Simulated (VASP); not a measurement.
# NaSi11N16 (a cell with a defect) in VASP: a series of runs

The runs below take NaSi11N16 (a cell with a defect) through single point, with LDA.

All numbers are computed with VASP 6.6.1; they aren't measurements. Logs are shortened: lines on timing, memory, paths and dates and some standing lists are left out, and cuts for length are marked.

**1. The cell of the first run**

The cell holds a defect, 28 atoms: a = 7.663 Å, b = 7.663 Å, c = 5.852 Å, α = 90.00°, β = 90.00°, γ = 120.00°.

**2. Single point, LDA**

The input, INCAR:

```
SYSTEM = NaSi11N16
PREC     = Accurate       ! precision mode
ENCUT    = 520            ! plane-wave cutoff, eV
EDIFF    = 1E-6           ! SCF threshold, eV
ISMEAR   = -1             ! smearing method
SIGMA    = 0.01           ! smearing width, eV
LREAL    = .FALSE.        ! projectors in reciprocal space
LASPH    = .TRUE.         ! aspherical terms in the spheres
NELM     = 120            ! most SCF steps
ALGO     = Normal         ! electronic algorithm
ISIF     = 2              ! what is computed and relaxed
LWAVE    = .FALSE.        ! write WAVECAR
LCHARG   = .TRUE.         ! write CHGCAR
LELF     = .TRUE.         ! ELF
LVHAR    = .TRUE.       
NBANDS   = 86             ! bands
NELECT   = 134.0        
GGA_COMPAT= .FALSE.
```

The input, KPOINTS:

```
Automatic mesh
0
Gamma
  1 1 1
  0.25 0.25 0.25
```

The input, POSCAR:

```
NaSi11N16
1.0
    7.6633883346      0.0000000000      0.0000000000
   -3.8316941673      6.6366889768      0.0000000000
    0.0000000000      0.0000000000      5.8522779955
Si N Na
11 16 1
Direct
    0.2290171433      0.8221115362      0.3733214378
    0.3900969137      0.2284042891      0.1245442162
    0.8172681329      0.5866237610      0.1249475864
    0.1713202845      0.3985049266      0.3661402000
    0.5859377284      0.7615571874      0.3734254839
    0.7572669244      0.1726627112      0.1241128655
    0.2294950174      0.8229508480      0.8721901685
    0.8347717832      0.5976977959      0.6258082395
    0.1731565664      0.4008328757      0.8791508910
    0.5849613191      0.7593810450      0.8737104862
    0.7805134917      0.1770338374      0.6259276027
    0.3285671712      0.6607255246      0.3639251349
    0.6542175263      0.3278710302      0.1298226581
    0.9657820821      0.6772614511      0.3652822024
    0.3063395568      0.9664190302      0.1227978130
    0.6674208404      0.6991981735      0.1243249658
    0.3074541081      0.2927694817      0.3471769789
    0.0132974076      0.3415812003      0.1215031644
    0.7012491740      0.0252833627      0.3741830807
    0.3287197860      0.6623661496      0.8780837274
    0.7216508673      0.3530275944      0.6348840629
    0.9667263191      0.6814885571      0.8851905070
    0.2833663705      0.9324140197      0.6226267192
    0.6688654684      0.6980256419      0.6229755935
    0.3229025297      0.3104344829      0.9030340153
    0.0408021798      0.3194048471      0.6234089989
    0.7007023550      0.0235198958      0.8750443119
    0.4220649427      0.2377154033      0.6240520143
```

Potentials or basis: VASP PAW LDA potentials, release 64 (Si, N, Na_pv).

Launch:

```
$ cat potpaw_LDA.64/Si/POTCAR potpaw_LDA.64/N/POTCAR potpaw_LDA.64/Na_pv/POTCAR > POTCAR
$ mpirun -np 1 vasp_std > vasp.out
```

OUTCAR:

```text
SYSTEM = NaSi11N16
   PREC = Accurate
   ENCUT = 520
   EDIFF = 1E-6
   ISMEAR = -1
   LREAL = .FALSE.
   LASPH = .TRUE.
   NELM = 120
   ISIF = 2
   NELECT = 134.0

 ion  position               nearest neighbor table
   1  0.229  0.822  0.373-  23 1.63  12 1.75  14 1.75  15 1.75   7 2.92   7 2.93   5 2.99   8 3.01
                             4 3.05   2 3.08   3 3.10
   2  0.390  0.228  0.125-  17 1.63  25 1.63  13 1.77  15 1.78  28 2.93  28 2.94   4 2.95   9 2.96
                             3 3.04   6 3.05   1 3.08   7 3.09
   3  0.817  0.587  0.125-  14 1.72  22 1.73  13 1.74  16 1.75   8 2.92   8 2.93   6 2.97   2 3.04
                             5 3.07  10 3.07   1 3.10   7 3.12
   4  0.171  0.399  0.366-  17 1.61  26 1.74  12 1.75  18 1.78   9 2.85   2 2.95   5 3.00   9 3.00
                            11 3.01   1 3.05   6 3.09
   5  0.586  0.762  0.373-  12 1.72  16 1.74  19 1.75  24 1.76  10 2.92  10 2.93   1 2.99   4 3.00
                             3 3.07   6 3.11   8 3.13  11 3.13
   6  0.757  0.173  0.124-  13 1.73  18 1.73  19 1.77  27 1.77  11 2.92  11 2.94   3 2.97   2 3.05
                             4 3.09   5 3.11   9 3.11  10 3.12
   7  0.229  0.823  0.872-  23 1.63  20 1.74  22 1.75  15 1.75   1 2.92   1 2.93  10 3.00   8 3.00
                             9 3.04   2 3.09   3 3.12
   8  0.835  0.598  0.626-  21 1.63  22 1.76  14 1.76  24 1.78   3 2.92   3 2.93   7 3.00   1 3.01
                            11 3.04  10 3.11   5 3.13
   9  0.173  0.401  0.879-  25 1.62  26 1.74  20 1.75  18 1.78   4 2.85   2 2.96  10 2.97   4 3.00
[... 6 lines left out ...]
  13  0.654  0.328  0.130-   6 1.73   3 1.74   2 1.77
  14  0.966  0.677  0.365-   3 1.72   1 1.75   8 1.76
  15  0.306  0.966  0.123-   7 1.75   1 1.75   2 1.78
  16  0.667  0.699  0.124-   5 1.74   3 1.75  10 1.75
  17  0.307  0.293  0.347-   4 1.61   2 1.63  28 1.99
[... 8 lines left out ...]
  26  0.041  0.319  0.623-  11 1.73   9 1.74   4 1.74
  27  0.701  0.024  0.875-  10 1.76   6 1.77  11 1.78
  28  0.422  0.238  0.624-  17 1.99  25 1.99  21 2.01  23 2.03   2 2.93   2 2.94

  LATTYP: Found a hexagonal cell.
 ALAT       =     7.6633883346
 C/A-ratio  =     0.7636671587

  Lattice vectors:

 A1 = (   7.6633883346,   0.0000000000,   0.0000000000)
 A2 = (  -3.8316941673,   6.6366889768,   0.0000000000)
 A3 = (   0.0000000000,   0.0000000000,   5.8522779955)

Analysis of symmetry for initial positions (statically):
=====================================================================
 Subroutine PRICEL returns:
 Original cell was already a primitive cell.

 Routine SETGRP: Setting up the symmetry group for a
 hexagonal supercell.

 Subroutine GETGRP returns: Found  1 space group operations
 (whereof  1 operations were pure point group operations)
 out of a pool of 24 trial point group operations.

The static configuration has the point symmetry C_1 .

Analysis of symmetry for dynamics (positions and initial velocities):
=====================================================================
 Subroutine PRICEL returns:
 Original cell was already a primitive cell.

 Routine SETGRP: Setting up the symmetry group for a
 hexagonal supercell.

 Subroutine GETGRP returns: Found  1 space group operations
 (whereof  1 operations were pure point group operations)
 out of a pool of 24 trial point group operations.

The dynamic configuration has the point symmetry C_1 .

 Subroutine INISYM returns: Found  1 space group operations
 (whereof  1 operations are pure point group operations),
 and found     1 'primitive' translations

----------------------------------------------------------------------------------------

                                     Primitive cell

  volume of cell :     297.6441

  direct lattice vectors                    reciprocal lattice vectors
     7.663388335  0.000000000  0.000000000     0.130490581  0.075338772  0.000000000
    -3.831694167  6.636688977  0.000000000     0.000000000  0.150677545  0.000000000
     0.000000000  0.000000000  5.852277995     0.000000000  0.000000000  0.170873633

  length of vectors
     7.663388335  7.663388335  5.852277995     0.150677545  0.150677545  0.170873633

  position of ions in fractional coordinates (direct lattice)
     0.229017143  0.822111536  0.373321438
     0.390096914  0.228404289  0.124544216
     0.817268133  0.586623761  0.124947586
     0.171320284  0.398504927  0.366140200
     0.585937728  0.761557187  0.373425484
     0.757266924  0.172662711  0.124112866
[... 20 lines left out ...]
     0.700702355  0.023519896  0.875044312
     0.422064943  0.237715403  0.624052014

  ion indices of the primitive-cell ions
   primitive index   ion index
                 1           1
                 2           2
                 3           3
                 4           4
                 5           5
                 6           6
[... 20 lines left out ...]
                27          27
                28          28

----------------------------------------------------------------------------------------

 KPOINTS: Automatic mesh

Automatic generation of k-mesh.
 Grid dimensions read from file:
 generate k-points for:    1    1    1

 Generating k-lattice:

  Cartesian coordinates                     Fractional coordinates (reciprocal lattice)
     0.130490581  0.075338772  0.000000000     1.000000000 -0.000000000  0.000000000
     0.000000000  0.150677545  0.000000000     0.000000000  1.000000000  0.000000000
     0.000000000  0.000000000  0.170873633     0.000000000  0.000000000  1.000000000

  Length of vectors
     0.150677545  0.150677545  0.170873633

  Shift w.r.t. Gamma in fractional coordinates (k-lattice)
     0.250000000  0.250000000  0.250000000

 Subroutine IBZKPT returns following result:
 ===========================================

 Found      6 irreducible k-points:

 Following reciprocal coordinates:
            Coordinates               Weight
  0.250000  0.250000  0.250000      2.000000
 -0.250000  0.500000  0.250000      2.000000
  0.500000  0.250000  0.250000      2.000000
 -0.250000 -0.250000  0.250000      2.000000
  0.250000  0.500000  0.250000      2.000000
  0.500000 -0.250000  0.250000      2.000000
   k-points           NKPTS =      6   k-points in BZ     NKDIM =      6   number of bands    NBANDS=     86
   number of dos      NEDOS =    301   number of ions     NIONS =     28
   total plane-waves  NPLWV = 172800
   dimension x,y,z NGX =    60 NGY =   60 NGZ =   48
   dimension x,y,z NGXF=   120 NGYF=  120 NGZF=   96
   ions per type =              11  16   1
   NGX,Y,Z   is equivalent  to a cutoff of  13.02, 13.02, 13.64 a.u.
   NGXF,Y,Z  is equivalent  to a cutoff of  26.03, 26.03, 27.27 a.u.
 SYSTEM =  NaSi11N16
   PREC   = accura    normal or accurate (medium, high low for compatibility)
   ISTART =      0    job   : 0-new  1-cont  2-samecut
   ICHARG =      2    charge: 1-file 2-atom 10-const
   ISPIN  =      1    spin polarized calculation?
   LNONCOLLINEAR =      F non collinear calculations
   LSORBIT =      F    spin-orbit coupling
   LASPH  =      T    aspherical Exc in radial PAW
   ENCUT  =  520.0 eV  38.22 Ry    6.18 a.u.  14.25 14.25 10.88*2*pi/ulx,y,z
   NELM   =    120;   NELMIN=  2; NELMDL= -5     # of ELM steps
   EDIFF  = 0.1E-05   stopping-criterion for ELM
   LREAL  =      F    real-space projection
   EDIFFG = 0.1E-04   stopping-criterion for IOM
   NSW    =      0    number of steps for IOM
   IBRION =     -1    ionic relax: 0-MD 1-quasi-New 2-CG
   NFREE  =      0    steps in history (QN), initial steepest desc. (CG)
   ISIF   =      2    stress and relaxation
   ISYM   =      2    0-nonsym 1-usesym 2-fastsym
   POTIM  = 0.5000    time-step for ionic-motion
   TEBEG  =    0.0;   TEEND  =   0.0 temperature during run
   PSTRESS=    0.0 pullay stress
   NELECT =     134.0000    total number of electrons
   NUPDOWN=      -1.0000    fix difference up-down
   EMIN   =  10.00;   EMAX   =-10.00  energy-range for DOS
   EFERMI =   0.00;   METHOD = LEGACY
   ISMEAR =    -1;   SIGMA  =   0.01  broadening in eV -4-tet -1-fermi 0-gaus
   EFERMI_NEDOS =   21; number of points for ismear=-14 and -15
   IALGO  =     38    algorithm
   IMIX   =      4    mixing-type and parameters
     AMIX     =   0.40;   BMIX     =  1.00
     AMIX_MAG =   1.60;   BMIX_MAG =  1.00
  volume/ion in A,a.u.               =      10.63        71.74
  Fermi-wavevector in a.u.,A,eV,Ry     =   1.254712  2.371062 21.419678  1.574302
  Thomas-Fermi vector in A             =   2.388504
   LORBIT       =      0    0 simple, 1 ext, 2 COOP (PROOUT), +10 PAW based schemes
   GGA     = CA    functional components
   LHFCALC =     F    Hartree Fock is set to
   AEXX    =    0.0000 exact exchange contribution
   IVDW    =     0    specifies the selected vdW correction
   LEPSILON=     F    determine dielectric tensor
   LRPA    =     F    only Hartree local field effects (RPA)
 non-spin polarized calculation
  energy-cutoff  :      520.00
  volume of cell :      297.64
 maximum number of plane-waves:      8005
 NGX is ok and might be reduce to    60
   NGX = 29   NGY = 29   NGZ = 21

 number of electron     134.0000005 magnetization

 Free energy of the ion-electron system (eV)
  ---------------------------------------------------
  ext. energy  EPLUGINS =         0.00000000
  ---------------------------------------------------
  free energy    TOTEN  =      -220.68359442 eV

  energy without entropy =     -220.68359442  energy(sigma->0) =     -220.68359442

 E-fermi :   6.8460     XC(G=0): -11.1497

 val. band max:        6.6096208238   @ k =   0.5000  -0.2500   0.2500
 cond. band min:      10.4955346146   @ k =  -0.2500   0.5000   0.2500
 fundamental gap:      3.8859137908
 Fermi energy:         6.8460322687

 k-point     1 :       0.2500    0.2500    0.2500
  band No.  band energies     occupation
      1     -14.2239      2.00000
      2     -14.1894      2.00000
      3     -14.1702      2.00000
      4     -11.6242      2.00000
      5     -11.1464      2.00000
      6     -10.6795      2.00000
[... 481 lines left out ...]
     78      12.1967      0.00000
     79      12.4900      0.00000
 [bands above 79 left out]

------------------------ aborting loop because EDIFF is reached ----------------------------------------

  FORCE on cell =-STRESS in cart. coord.  units (eV):
  Direction    XX          YY          ZZ          XY          YZ          ZX
  --------------------------------------------------------------------------------------
  -------------------------------------------------------------------------------------
  Total       42.3463414     31.5016109     34.0292385     -2.1892399      0.3466668      0.2067269
  in kB      227.9445592    169.5688592    183.1747327    -11.7843786      1.8660600      1.1127828
  external PRESSURE =     193.5627170 kB  Pullay stress =       0.0000000 kB

 VOLUME and BASIS-vectors are now :
 -----------------------------------------------------------------------------
  energy-cutoff  :      520.00
  volume of cell :      297.64
      direct lattice vectors                 reciprocal lattice vectors
     7.663388335  0.000000000  0.000000000     0.130490581  0.075338772  0.000000000
    -3.831694167  6.636688977  0.000000000     0.000000000  0.150677545  0.000000000
     0.000000000  0.000000000  5.852277995     0.000000000  0.000000000  0.170873633

 POSITION                                       TOTAL-FORCE (eV/Angst)
 -----------------------------------------------------------------------------------
     -1.39503      5.45610      2.18478        -0.051802     -0.050740      0.016855
      2.11429      1.51585      0.72887        -0.040653      0.113721     -0.013811
      4.01528      3.89324      0.73123        -0.033826     -0.046050     -0.001504
     -0.21406      2.64475      2.14275         0.076833      0.017763      0.057270
      1.57221      5.05422      2.18539         0.023518     -0.078865      0.008284
      5.14164      1.14591      0.72634         0.063764      0.157005     -0.025632
[... 20 lines left out ...]
      5.27963      0.15609      5.12100        -0.040694      0.102303      0.030740
      2.32359      1.57764      3.65213        -0.013910      0.015426      0.006345
 -----------------------------------------------------------------------------------
    total drift:                                0.000083      0.000659      0.000591

  FREE ENERGIE OF THE ION-ELECTRON SYSTEM (eV)
  ---------------------------------------------------
  free  energy   TOTEN  =      -220.6835944154 eV

  energy  without entropy=     -220.6835944154  energy(sigma->0) =     -220.68359442
```

It took 7.9 min on 1 thread of Intel Xeon 8259CL, shared host; peak memory 0.38 GiB.

Results:

```
Free energy   : -220.6836 eV
Largest force : 0.271 eV/Å
```

Forces in eV/Å, atoms in the order of the input:
```
Si  -0.052 -0.051  0.017
Si  -0.041  0.114 -0.014
Si  -0.034 -0.046 -0.002
Si   0.077  0.018  0.057
Si   0.024 -0.079  0.008
Si   0.064  0.157 -0.026
Si  -0.052 -0.027  0.041
Si  -0.039 -0.126 -0.008
Si   0.060  0.044 -0.080
Si   0.026 -0.061  0.010
Si   0.016  0.128 -0.006
N    0.008  0.013  0.050
N    0.131  0.037 -0.047
N    0.114  0.048  0.107
N   -0.008 -0.170 -0.024
N   -0.053 -0.036  0.024
N   -0.019  0.117 -0.243
N   -0.089 -0.135  0.070
N   -0.057  0.086 -0.003
N   -0.047 -0.006  0.084
N    0.085  0.067 -0.120
N    0.083 -0.041 -0.148
N    0.058 -0.185 -0.015
N   -0.067  0.046  0.033
N   -0.009 -0.002  0.156
N   -0.126 -0.027  0.038
N   -0.041  0.102  0.031
Na  -0.014  0.015  0.006
```

Caveat: the k points lie up to 1.07 Å⁻¹ apart; the cell carries a net charge on a neutralising background, which shifts energy and pressure; the cell is charged against a uniform background, so pressure and absolute levels hang on convention.

[end of part 1 of 2]
